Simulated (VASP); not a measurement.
# What goes wrong when LaGe2Ru2 is relaxed with a bad input, part 2 of 2

Aim: see how common mistakes in a VASP relaxation show up, on LaGe2Ru2. The starting structure is a computed structure from the Materials Project. The first relaxation on each setting starts from this cell expanded by 3 % in volume.

VASP 6.6.1.

Results so far: reference 18.30 Å³ an atom.

## 5. Relaxation with low precision and a small cutoff

Level of this step: PBEsol; plane waves and PAW (La, Ru_pv, Ge_d) (VASP).

A slip made on purpose: low precision and a small cutoff. Against step 2 the input has PREC = Low and ENCUT = 250 (also changed: NELM).

The input, INCAR:

```
SYSTEM = LaGe2Ru2
PREC = Low
ENCUT = 250
EDIFF = 1E-06
NELM = 60
ISMEAR = 1
SIGMA = 0.15
LREAL = .FALSE.
ALGO = Normal
GGA = PS
NBANDS = 41
LASPH = .TRUE.
LORBIT = 11
LWAVE = .FALSE.
LCHARG = .FALSE.
KPAR = 8
IBRION = 2
NSW = 50
ISIF = 3
EDIFFG = -0.006
```

The input, POSCAR:

```
LaGe2Ru2
1.0
    0.0000000000     -4.3515421274      0.0000000000
   -4.3515421274      0.0000000000      0.0000000000
    2.1757710637     -2.1757710637     -5.1209439510
La Ru Ge
1 2 2
Direct
    0.0000000000      0.0000000000      0.0000000000
    0.7500000000      0.7500000000      0.5000000000
    0.2500000000      0.2500000000      0.5000000000
    0.3626779000      0.6373221000      0.2746442000
    0.6373221000      0.3626779000      0.7253558000
```

The input, KPOINTS:

```
Automatic mesh
0
Gamma
8 8 8
0 0 0
```

Potentials, in the order of the species: La, Ru_pv and Ge_d (PBE family, release 64).

Command:

```bash
> mpirun -np 8 vasp_std
```

Log:

```text
[... set-up lines as in an earlier step ...]
 entering main loop
       N       E                     dE             d eps       ncg     rms          rms(c)
DAV:   1     0.579777718629E+03    0.57978E+03   -0.21663E+04  6078   0.203E+03
DAV:   2     0.532759282961E+02   -0.52650E+03   -0.49938E+03  4894   0.550E+02
DAV:   3    -0.317159934761E+02   -0.84992E+02   -0.80676E+02  5712   0.164E+02
DAV:   4    -0.397325677772E+02   -0.80166E+01   -0.75366E+01  7595   0.451E+01
[...]
DAV:  12    -0.386756467827E+02   -0.67273E-05   -0.11297E-04  7268   0.550E-02    0.169E-02
DAV:  13    -0.386756475476E+02   -0.76495E-06   -0.18061E-05  7088   0.247E-02    0.633E-03
DAV:  14    -0.386756474584E+02    0.89209E-07   -0.19805E-06  4732   0.846E-03
   1 F= -.38675647E+02 E0= -.38676173E+02  d E =-.386756E+02
[... from here on, the cycles between the ionic steps are left out ...]
   2 F= -.35049299E+02 E0= -.35049401E+02  d E =0.362635E+01
   3 F= -.39116348E+02 E0= -.39116978E+02  d E =-.440701E+00
   4 F= -.39118654E+02 E0= -.39119294E+02  d E =-.443007E+00
   5 F= -.39118679E+02 E0= -.39119321E+02  d E =-.443032E+00
   6 F= -.39149422E+02 E0= -.39150189E+02  d E =-.307429E-01
   7 F= -.39154168E+02 E0= -.39155041E+02  d E =-.354886E-01
   8 F= -.39157074E+02 E0= -.39157921E+02  d E =-.290608E-02
   9 F= -.39157285E+02 E0= -.39158128E+02  d E =-.311717E-02
  10 F= -.39157288E+02 E0= -.39158132E+02  d E =-.312040E-02
  11 F= -.39157266E+02 E0= -.39158105E+02  d E =0.216909E-04
  12 F= -.39157306E+02 E0= -.39158147E+02  d E =-.180121E-04
  13 F= -.39157315E+02 E0= -.39158151E+02  d E =-.913458E-05
  14 F= -.39157314E+02 E0= -.39158152E+02  d E =-.832354E-05
[...]
reached required accuracy - stopping structural energy minimisation
```

The job ended after 70 s (8 MPI ranks of Intel Xeon 6975P-C (Granite Rapids), shared host; peak memory 1.5 GiB; 7.4 min of CPU time).

From OUTCAR (step 5):

```text
  Total        0.0290803      0.0290803      0.0151965      0.0000000     -0.0000000      0.0000000
  in kB        0.5273206      0.5273206      0.2755616      0.0000000     -0.0000000      0.0000000
  external PRESSURE =       0.4434010 kB  Pullay stress =       0.0000000 kB

 POSITION                                       TOTAL-FORCE (eV/Angst)
 -----------------------------------------------------------------------------------
     -0.00000     -0.00000      0.00000         0.000000      0.000000      0.000000
     -2.11213     -4.22427     -2.47572         0.000000      0.000000      0.000000
      0.00000     -2.11213     -2.47572        -0.000000      0.000000     -0.000000
     -2.11213     -2.11213     -1.30909         0.000000     -0.000000     -0.001998
      0.00000     -4.22427     -3.64235        -0.000000     -0.000000      0.001998
 -----------------------------------------------------------------------------------
    total drift:                               -0.000000     -0.000000      0.000000

  FREE ENERGIE OF THE ION-ELECTRON SYSTEM (eV)
  ---------------------------------------------------
  free  energy   TOTEN  =       -39.1573143641 eV

  energy  without entropy=      -39.1598272773  energy(sigma->0) =      -39.15815200

[... 2 parts as in an earlier step ...]

[... 2 further parts left out ...]
[key lines of the parts left out:]
E-fermi :   9.8482
```

Logs of long relaxations may skip ionic steps without a mark.

With low precision and a small cutoff the cell ends at 17.671 Å³ an atom, -3.45 % from the reference.

## 6. Relaxation with a functional's name that the tag doesn't take

A slip made on purpose: a functional's name that the tag doesn't take. Against step 2 the input has GGA = PBESOL (also changed: NELM).

Edit INCAR of step 5 so:

```diff
@@ -1,4 +1,4 @@
 SYSTEM = LaGe2Ru2
-PREC = Low
-ENCUT = 250
+PREC = Accurate
+ENCUT = 450
 EDIFF = 1E-06
@@ -9,3 +9,3 @@
 ALGO = Normal
-GGA = PS
+GGA = PBESOL
 NBANDS = 41
```

POSCAR is that of step 5.

KPOINTS is that of step 5.

Command:

```bash
> mpirun -np 8 vasp_std
```

Log:

```text
[banner, memory and clock lines left out]
running    8 mpi-ranks, on    1 nodes
[...]
|                                                                             |
|           W    W    AA    RRRRR   N    N  II  N    N   GGGG   !!!           |
|           W    W   A  A   R    R  NN   N  II  NN   N  G    G  !!!           |
|           W    W  A    A  R    R  N N  N  II  N N  N  G       !!!           |
|           W WW W  AAAAAA  RRRRR   N  N N  II  N  N N  G  GGG   !            |
|           WW  WW  A    A  R   R   N   NN  II  N   NN  G    G                |
|           W    W  A    A  R    R  N    N  II  N    N   GGGG   !!!           |
|                                                                             |
|     For optimal performance we recommend to set                             |
|       NCORE = 2 up to number-of-cores-per-socket                            |
|     NCORE specifies how many cores store one orbital (NPAR=cpu/NCORE).      |
|     This setting can greatly improve the performance of VASP for DFT.       |
[...]
|     calculations (for HF NCORE is supported but not extensively tested      |
|     yet).                                                                   |
|                                                                             |

|                                                                             |
|     EEEEEEE  RRRRRR   RRRRRR   OOOOOOO  RRRRRR      ###     ###     ###     |
|     E        R     R  R     R  O     O  R     R     ###     ###     ###     |
|     E        R     R  R     R  O     O  R     R     ###     ###     ###     |
|     EEEEE    RRRRRR   RRRRRR   O     O  RRRRRR       #       #       #      |
|     E        R   R    R   R    O     O  R   R                               |
|     E        R    R   R    R   O     O  R    R      ###     ###     ###     |
|     EEEEEEE  R     R  R     R  OOOOOOO  R     R     ###     ###     ###     |
|                                                                             |
|     Error: One of the selected functionals does not exist.                  |
|                                                                             |
|       ---->  I REFUSE TO CONTINUE WITH THIS SICK JOB ... BYE!!! <----       |
|                                                                             |

1
1
1
1
1
1
1
1
```

Wall time 5.6 s (8 MPI ranks).

VASP stopped with this message: “Error: One of the selected functionals does not exist”.

## 7. Comparison

```
                                          run            ended  volume (Å³/atom)  change (%)  pressure left (GPa)  core minutes
                                    reference        converged            18.303           -                 0.01          24.9
                         a cutoff far too low  stopped by VASP                 -           -                    -          1.41
                          too few ionic steps    not converged                 -           -                    -          6.53
             low precision and a small cutoff        converged            17.671       -3.45                 0.04          9.33
a functional's name that the tag doesn't take  stopped by VASP                 -           -                    -         0.747
```

Core minutes are wall time times ranks, summed over the relaxations behind a row (those for a bulk modulus apart), on shared hosts.

## 8. What came out

- volume of the reference: 18.30 Å³/atom
- volume against the reference, low precision and a small cutoff: -3.45 %
- run with a cutoff far too low: stopped by VASP
- run with too few ionic steps: not converged
- run with a functional's name that the tag doesn't take: stopped by VASP

In words: VASP stopped by itself in the runs with a cutoff far too low and a functional's name that the tag doesn't take. The run with too few ionic steps didn't converge. Finished, but with signs in the output that stand out against the reference: low precision and a small cutoff, with the volume changed by -3.5 % (signs: -17.6 GPa at the first ionic step (of the first relaxations, not shown; reference: -7.2 GPa) and an energy that rises by up to 0.7 eV an atom on the way). The reference was restarted once and the runs with a slip weren't, so their cells may not have settled fully. Further runs on this material are not shown.

[Lines on the potential files, build, host, timing and source positions are cut from VASP's logs without a mark.]

[Logs are printed without paths, hosts, clocks, repeated set-up lines and the standing remarks that a program may print on its own settings, such as how far it seeks lower states.]

[Hosts, paths, dates, database ids (printed as entryN), source tags and the programs' standing remarks are cut or masked in the printed files.]
